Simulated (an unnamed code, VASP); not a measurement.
**Cross-check of H2CO (CH2O) between VASP and the unnamed code**

Wanted: the spread between two codes on one cell, functional and k mesh.

Method: plane waves, with VASP 6.6.1 beside it; single point at PBE, in the unnamed code.

### 1. Set-up

The cell holds 4 atoms: 1 C, 1 O and 2 H. Its edges and angles: a = 12.000 Å, b = 13.500 Å, c = 14.000 Å, α = 90.0°, β = 90.0°, γ = 90.0°. Vacuum lies along a, b and c.

As a file:

```xyz
4
Lattice="12.0000 0.0000 0.0000 0.0000 13.5000 0.0000 0.0000 0.0000 14.0000" Properties=species:S:1:pos:R:3
C     6.0000    6.7500    7.3124
O     6.0000    6.7500    6.0993
H     5.9942    5.8005    7.9039
H     6.0058    7.6995    7.9039
```

### 2. VASP: single point, PBE

A single point gives forces, pressure and levels at one fixed geometry, so differences don't come from the geometry; what else differs is listed under the comparison.

Lines of VASP's logs that name or quote its potential files are left out.

INCAR

```
SYSTEM = H2CO
PREC = Normal
ENCUT = 400
EDIFF = 1E-05
NELM = 120
ISMEAR = 0
SIGMA = 0.01
LREAL = Auto
ALGO = Fast
GGA = PE
NBANDS = 12
LORBIT = 11
LWAVE = .FALSE.
LCHARG = .FALSE.
NCORE = 4
ISYM = 0
```

POSCAR

```
H2CO
1.0
   12.0000000000      0.0000000000      0.0000000000
    0.0000000000     13.5000000000      0.0000000000
    0.0000000000      0.0000000000     14.0000000000
C O H
1 1 2
Direct
    0.5000000151      0.4999999993      0.5223149272
    0.5000000129      0.5000000066      0.4356609681
    0.4995186670      0.4296662630      0.5645656211
    0.5004813049      0.5703337311      0.5645656336
```

KPOINTS

```
Automatic mesh
0
Gamma
1 1 1
0 0 0
```

The projector-augmented-wave data sets are C, O and H (PBE family, release 64).

Command:

```bash
$ mpirun -np 4 vasp_gam
```

Numbers of over 12 decimals in the logs are rounded to 6 here.

The program printed:

```text
[banner, memory and clock lines left out]
running    4 mpi-ranks, on    1 nodes
 distrk:  each k-point on    4 cores,    1 groups
 distr:  one band on    4 cores,    1 groups

 POSCAR found type information on POSCAR C O H
 POSCAR found :  3 types and       4 ions
|                                                                             |
|               ----> ADVICE to this user running VASP <----                  |
|                                                                             |
|     You have a (more or less) 'small supercell' and for smaller cells       |
|     it is recommended to use the reciprocal-space projection scheme!        |
|     The real-space optimization is not efficient for small cells and it     |
|     is also less accurate ...                                               |
|     Therefore, set LREAL=.FALSE. in the INCAR file.                         |
|                                                                             |

 LDA part: xc-table for (Slater+PW92), standard interpolation
 POSCAR, INCAR and KPOINTS ok, starting setup
 FFT: planning ... GRIDC
 FFT: planning ... GRID_SOFT
 FFT: planning ... GRID
 WAVECAR not read
 entering main loop
       N       E                     dE             d eps       ncg     rms          rms(c)
DAV:   1     0.116071290319E+03    0.11607E+03   -0.22691E+03    32   0.400E+02
DAV:   2     0.892678296482E+01   -0.10714E+03   -0.10650E+03    44   0.101E+02
DAV:   3    -0.207568029429E+02   -0.29684E+02   -0.29663E+02    28   0.770E+01
DAV:   4    -0.240091398300E+02   -0.32523E+01   -0.32459E+01    28   0.254E+01
DAV:   5    -0.240880337992E+02   -0.78894E-01   -0.78890E-01    32   0.399E+00    0.865E+00
RMM:   6    -0.225256999092E+02    0.15623E+01   -0.31001E+00    34   0.108E+01    0.454E+00
RMM:   7    -0.222013879248E+02    0.32431E+00   -0.82757E-01    35   0.490E+00    0.221E+00
RMM:   8    -0.221391686764E+02    0.62219E-01   -0.41034E-01    36   0.323E+00    0.877E-01
RMM:   9    -0.221293898668E+02    0.97788E-02   -0.77342E-02    33   0.186E+00    0.174E-01
RMM:  10    -0.221300192966E+02   -0.62943E-03   -0.83078E-03    34   0.638E-01    0.118E-01
RMM:  11    -0.221406372479E+02   -0.10618E-01   -0.30335E-02    34   0.885E-01    0.350E-01
RMM:  12    -0.221383793684E+02    0.22579E-02   -0.57911E-03    34   0.522E-01    0.114E-01
RMM:  13    -0.221412423188E+02   -0.28630E-02   -0.32648E-03    35   0.375E-01    0.282E-02
RMM:  14    -0.221436371266E+02   -0.23948E-02   -0.95780E-04    35   0.192E-01    0.406E-02
RMM:  15    -0.221447468191E+02   -0.11097E-02   -0.28874E-04    33   0.859E-02    0.338E-02
RMM:  16    -0.221452074170E+02   -0.46060E-03   -0.41285E-04    36   0.980E-02    0.158E-02
RMM:  17    -0.221453942207E+02   -0.18680E-03   -0.32107E-05    32   0.345E-02    0.104E-02
RMM:  18    -0.221454593292E+02   -0.65109E-04   -0.27449E-05    31   0.264E-02    0.310E-03
RMM:  19    -0.221455090247E+02   -0.49695E-04   -0.38078E-06    28   0.113E-02    0.122E-03
RMM:  20    -0.221455193355E+02   -0.10311E-04   -0.11646E-06    25   0.590E-03    0.964E-04
RMM:  21    -0.221455322437E+02   -0.12908E-04   -0.82281E-07    24   0.562E-03    0.164E-03
RMM:  22    -0.221455351146E+02   -0.28709E-05   -0.17502E-07    22   0.357E-03
   1 F= -.22145535E+02 E0= -.22145535E+02  d E =-.424995E-18
```

From OUTCAR (step 2):

```text
ion  position               nearest neighbor table
   1  0.500  0.500  0.522-   3 1.12   4 1.12   2 1.21
   2  0.500  0.500  0.436-   1 1.21
   3  0.500  0.430  0.565-   1 1.12
   4  0.500  0.570  0.565-   1 1.12

 Found      1 irreducible k-points:

   k-points           NKPTS =      1   k-points in BZ     NKDIM =      1   number of bands    NBANDS=     12

   dimension x,y,z NGX =    60 NGY =   70 NGZ =   70
   dimension x,y,z NGXF=   120 NGYF=  140 NGZF=  140

   ENCUT  =  400.0 eV  29.40 Ry    5.42 a.u.  19.57 22.02 22.83*2*pi/ulx,y,z

   NELECT =      12.0000    total number of electrons

 k-points in reciprocal lattice and weights: Automatic mesh
   0.00000000  0.00000000  0.00000000       1.000

 average (electrostatic) potential at core
       1 -61.2093       2 -81.0249       3 -42.6696       4 -42.6696

 E-fermi :  -6.1324

 k-point     1 :       0.0000    0.0000    0.0000
  band No.  band energies     occupation
    ...
      2     -15.6376      2.00000
      3     -12.0466      2.00000
      4     -10.8590      2.00000
      5     -10.0159      2.00000
      6      -6.1934      2.00000
      7      -2.6911      0.00000
      8      -0.4603      0.00000
      9       0.2764      0.00000
     10       0.4147      0.00000
     11       0.4915      0.00000
    ...

  Total       -0.8443176     -1.0474685     -0.6521628     -0.0010855     -0.0000016     -0.0000022
  in kB       -0.5964491     -0.7399604     -0.4607057     -0.0007668     -0.0000011     -0.0000015
  external PRESSURE =      -0.5990384 kB  Pullay stress =       0.0000000 kB

  energy-cutoff  :      400.00
  volume of cell :     2268.00
      direct lattice vectors                 reciprocal lattice vectors
    12.000000000  0.000000000  0.000000000     0.083333333  0.000000000  0.000000000
     0.000000000 13.500000000  0.000000000     0.000000000  0.074074074  0.000000000
     0.000000000  0.000000000 14.000000000     0.000000000  0.000000000  0.071428571

 POSITION                                       TOTAL-FORCE (eV/Angst)
 -----------------------------------------------------------------------------------
      6.00000      6.75000      7.31241        -0.000009     -0.000001      0.100439
      6.00000      6.75000      6.09925         0.000006      0.000000     -0.092726
      5.99422      5.80049      7.90392         0.000294      0.009868     -0.003857
      6.00578      7.69951      7.90392        -0.000291     -0.009868     -0.003856
 -----------------------------------------------------------------------------------
    total drift:                               -0.000005     -0.000005      0.002217

  FREE ENERGIE OF THE ION-ELECTRON SYSTEM (eV)
  ---------------------------------------------------
  free  energy   TOTEN  =       -22.1455351146 eV

  energy  without entropy=      -22.1455351146  energy(sigma->0) =      -22.14553511

 total charge
# of ion       s       p       d       tot
------------------------------------------
    1        0.893   1.696   0.000   2.589
    2        1.622   3.519   0.000   5.141
    3        0.638   0.038   0.000   0.676
    4        0.638   0.038   0.000   0.676
--------------------------------------------------
tot          3.791   5.291   0.000   9.082
```

The run ends at a pressure of -0.06 GPa, with forces up to 0.10 eV/Å.

### 3. The unnamed code: single point, PBE

The unnamed code runs on its default PAW (the set named soft_2) files.

The same cell, functional, mesh and smearing now go to the unnamed code, which takes its cutoff from its data sets.

input.yaml

```yaml
crystal:
  lattice:
    - [12.0, 0.0, 0.0]
    - [0.0, 13.5, 0.0]
    - [0.0, 0.0, 14.0]
  atoms:
    - { symbol: C, position: [0.5000000151, 0.4999999993, 0.5223149272] }
    - { symbol: O, position: [0.5000000129, 0.5000000066, 0.4356609681] }
    - { symbol: H, position: [0.499518667, 0.429666263, 0.5645656211] }
    - { symbol: H, position: [0.5004813049, 0.5703337311, 0.5645656336] }
hamiltonian:
  xc: pbe
  pseudopotentials: { kind: paw }
kpoints:
  mp_grid: { grid: [1, 1, 1] }
scf:
  occupations: { method: gaussian, width: 0.01 }
  n_extra_bands: 5
output:
  forces: true
  eigenvalues: true
```

Command:

```bash
$ dft run input.yaml --threads 8 --pin off --max-ram 18432MiB --backend cpu --events-out ev --progress --plain --runs-dir out
```

The program printed:

```text
scf.n_extra_bands = 5 over 6 filled bands (N_el = 12.0): the run solves 11 bands
Engine: dft, aarch64-unknown-linux-gnu
Pseudopotentials: kind: paw
Pseudopotential: C, paw, valence charge 4, recommended cutoff 420 eV (normal), C.paw
Pseudopotential: O, paw, valence charge 6, recommended cutoff 420 eV (normal), O.paw
Pseudopotential: H, paw, valence charge 1, recommended cutoff 420 eV (normal), H.paw
Functional definition: PBE
  parameter kappa = 0.804
  parameter beta = 0.066725
  exchange = pbe_x(kappa = kappa, mu = beta*pi^2/3)
  correlation = pbe_c(beta = beta)
Crystal: 4 atoms, lattice volume = 2268.000 Å³
Basis set: ecut = 420 eV, 44383 PW (Γ), exchange–correlation on 162×192×192 points (8 copies of the dense FFT grid, shifted against one another)
Bands: 11, of which v1, the nominal top of the filled ones, is band 6 counted from 1 (5 counted from 0)
Symmetry: 2 space group operations
Space group: P2 (ITA 3), of the structure as read, at distance tolerance 1.3e-4 Å
k-points: 1
Non-local potential: C, projectors of the file, l = 0: 2, l = 1: 2, l = 2: 1
Non-local potential: O, projectors of the file, l = 0: 2, l = 1: 2, l = 2: 1
Non-local potential: H, projectors of the file, l = 0: 2, l = 1: 1
PAW form: soft (Blöchl's): semilocal exchange-correlation on the pseudo side does not see the compensation charge
PAW one-centre angular grid: C, 110 points (default); XC on 64 Gauss nodes
PAW one-centre angular grid: O, 110 points (default); XC on 64 Gauss nodes
PAW one-centre angular grid: H, 110 points (default); XC on 64 Gauss nodes
Initial density: superposition of atomic densities (neutral atoms: chi_scale 0, normalization atom), corrected by the library's trained network
Initial wavefunctions: pseudopotential atomic-orbital guess
Functional: x = pbe(κ = 0.804, μ = 0.219515), c = pbe(β = 0.066725)
SCF iter   1: F=—  HF=-848.890446 eV  |F-HF|=—  |Δ(HF+E_count)|=         —  Δρ=1.84e-3  dr2=7.42e-2  ethr=1.77e-3  ⟨swp⟩=11.0  Hψ=106  notcnv=0
preconditioner: auto → Resta (q_TF=auto, 1.139 Å⁻¹)  ε∞=1.1  [insulator: Δε(μ)=3.710 eV  Ē_g=9.499 eV  σ=0.010 eV  W_gap=1.00  n_scr=56 (ndim 8)  ℏωp=2.2 eV  f_vac=0.923  D(μ)=0.00/eV (n_scr^D=0)  ε∞_Penn≈1.1  vacuum switching on, ρ_ref=6.5e-3 e/Å³]
SCF iter   2: F=—  HF=-848.892368 eV  |F-HF|=—  |Δ(HF+E_count)|=   1.92e-3  Δρ=2.01e-3  dr2=6.75e-2  ethr=6.18e-4  ⟨swp⟩=4.0  Hψ=33  notcnv=0  defer=1
SCF iter   3: F=—  HF=-848.880543 eV  |F-HF|=—  |Δ(HF+E_count)|=   1.18e-2  Δρ=5.95e-4  dr2=4.42e-3  ethr=5.62e-4  ⟨swp⟩=2.0  Hψ=14  notcnv=0  defer=1
SCF iter   4: F=—  HF=-848.883241 eV  |F-HF|=—  |Δ(HF+E_count)|=   2.70e-3  Δρ=1.13e-4  dr2=1.75e-4  ethr=3.68e-5  ⟨swp⟩=6.0  Hψ=35  notcnv=0  defer=1
SCF iter   5: F=—  HF=-848.883544 eV  |F-HF|=—  |Δ(HF+E_count)|=   3.03e-4  Δρ=3.79e-5  dr2=1.54e-5  ethr=1.46e-6  ⟨swp⟩=5.0  Hψ=32  notcnv=0  defer=1
SCF iter   6: F=—  HF=-848.883593 eV  |F-HF|=—  |Δ(HF+E_count)|=   4.85e-5  Δρ=1.02e-5  dr2=1.54e-6  ethr=1.29e-7  ⟨swp⟩=4.0  Hψ=25  notcnv=0  defer=1
SCF iter   7: F=—  HF=-848.883597 eV  |F-HF|=—  |Δ(HF+E_count)|=   4.40e-6  Δρ=4.12e-6  dr2=2.44e-7  ethr=1.28e-8  ⟨swp⟩=4.0  Hψ=21  notcnv=0  defer=1
SCF iter   8: F=-848.883597 eV  HF=-848.883597 eV  |F-HF|=6.04e-10  |Δ(HF+E_count)|=   3.02e-8  Δρ=3.14e-7  dr2=1.67e-9  ethr=8.33e-10  ⟨swp⟩=19.0  Hψ=83  notcnv=0
SCF 1 converged in 8 iterations: F = -848.883597 eV  dr2 = 1.67e-9
  greatest PAW one-centre occupation: 0.880 electrons in one spin orbital (limit 2), on the O atom at site 1 (counted from 0), in its partial waves of l = 0
SCF converged after 8 iterations
Free energy (F): -848.883597 eV
Harris-Foulkes:  -848.883597 eV  (|F-HF|=6.04e-10)
Internal energy: -848.883597 eV  (E = F + TS)
E sigma→0 (E₀):  -848.883597 eV
Fermi energy:    -4.406211 eV
--- Per-component energies (eV) ---
  E_band       = -162.246855
  E_kinetic    = 288.585124
  E_local      = -1846.790062  (includes V_loc(G=0)·N_el)
  E_nonlocal   = 79.364945
  E_hartree    = 766.562493
  E_xc         = -136.976027
  E_vxc        = -172.831627  (∫ρ·V_xc dr)
  E_paw        = -258.360163  (= ΣΔE_a)
  E_vpaw       = -43.700524  (= ΣTr[D̂ρ^β])
  E_aug_tail   = -0.000272  (compensation charges beyond the density's cutoff)
  E_ewald      = 258.730364
  E_smearing   = -0.000000  (= −TS)
  E_closure    = 0.000000  (closes the sum)
  Σ components = -848.883597   (vs F -848.883597, Δ=0.00e0)
--- Forces (eV/Å), atoms counted from 1 ---
  atom   1  C      0.00000000     0.00000000    -0.36435004
  atom   2  O      0.00000000     0.00000000     0.42605068
  atom   3  H      0.00031070     0.05145380    -0.03083182
  atom   4  H     -0.00031070    -0.05145380    -0.03083182
  max |Σ_I F_I| component: 3.70e-5 eV/Å
--- Band table (eV) ---
  k-point 0: bands = [... 2 lower, -12.0105, -10.8786, -9.9456, -6.1723, -2.6401, -0.4345, 0.3110, 0.4392, ... 1 higher]
```

Elapsed: 1.3 s, on 8 threads of Arm Neoverse V1, shared host; peak memory 1.1 GiB.

### 4. Differences

Known differences besides the potentials themselves: the cutoff is 420 eV in the unnamed code and 400 eV in VASP (PREC = Normal, projectors in real space); VASP leaves aspherical gradient terms in its spheres out (LASPH is not set), the unnamed code keeps them. Total energies have different zeros and are not compared.

Compared:

| quantity | unnamed code | VASP | difference |
| --- | --- | --- | --- |
| gap on the k mesh (eV) | 3.532 | 3.502 | +0.030 |

Forces (eV/Å; atoms numbered as in POSCAR):

| atom | unnamed code x, y, z | VASP x, y, z |
| --- | --- | --- |
| C1 | 0.000, 0.000, -0.364 | 0.000, 0.000, 0.100 |
| O2 | 0.000, 0.000, 0.426 | 0.000, 0.000, -0.093 |
| H3 | 0.000, 0.051, -0.031 | 0.000, 0.010, -0.004 |
| H4 | 0.000, -0.051, -0.031 | 0.000, -0.010, -0.004 |

The forces differ by 202 meV/Å r.m.s., where the r.m.s. force is 0.164 eV/Å in the unnamed code and 0.040 eV/Å in VASP: the cell lies near the minimum of VASP, so a percentage would say little (all taken over all components).

### 5. What the set-up changes

Further runs change the set-up of one program: the unnamed code's method, potentials or start, or VASP's data sets, cutoff or form of LDA. The table gives the unnamed code less VASP for each quantity, since a change that brings one quantity closer may part another.

```
                                        run  r.m.s. force difference (meV/Å)  gap on the k mesh (eV)
                                   as above                              202                   0.030
  unnamed's larger PAW set (cutoff 1000 eV)                              208                   0.034
norm-conserving potentials (cutoff 1240 eV)                              221                   0.015
```

Wall times of the further runs, in the table's order: the unnamed code 6.7 s and the unnamed code 5.3 s, on 8 threads of Arm Neoverse V1, shared host.

### 6. Results

```json
{
 "r.m.s. force difference (single point, PBE)": "202 meV/Å"
}
```

**Reading.** The r.m.s. force difference is 202 meV/Å (single point, PBE), beyond the 12 meV/Å picked in this series as the mark of a large difference. Single point, PBE, norm-conserving potentials (cutoff 1240 eV): the difference in gap on the k mesh goes from 0.030 to 0.015 eV. How closely two codes agree says nothing of how well the functional describes the real material.

[Lines on the potential files, build, host, timing and source positions are cut from VASP's logs without a mark.]

[Logs are printed without paths, hosts, clocks, repeated set-up lines and the standing remarks that a program may print on its own settings, such as how far it seeks lower states.]

[Hosts, paths, dates, database ids (printed as entryN), source tags and the programs' standing remarks are cut or masked in the printed files.]
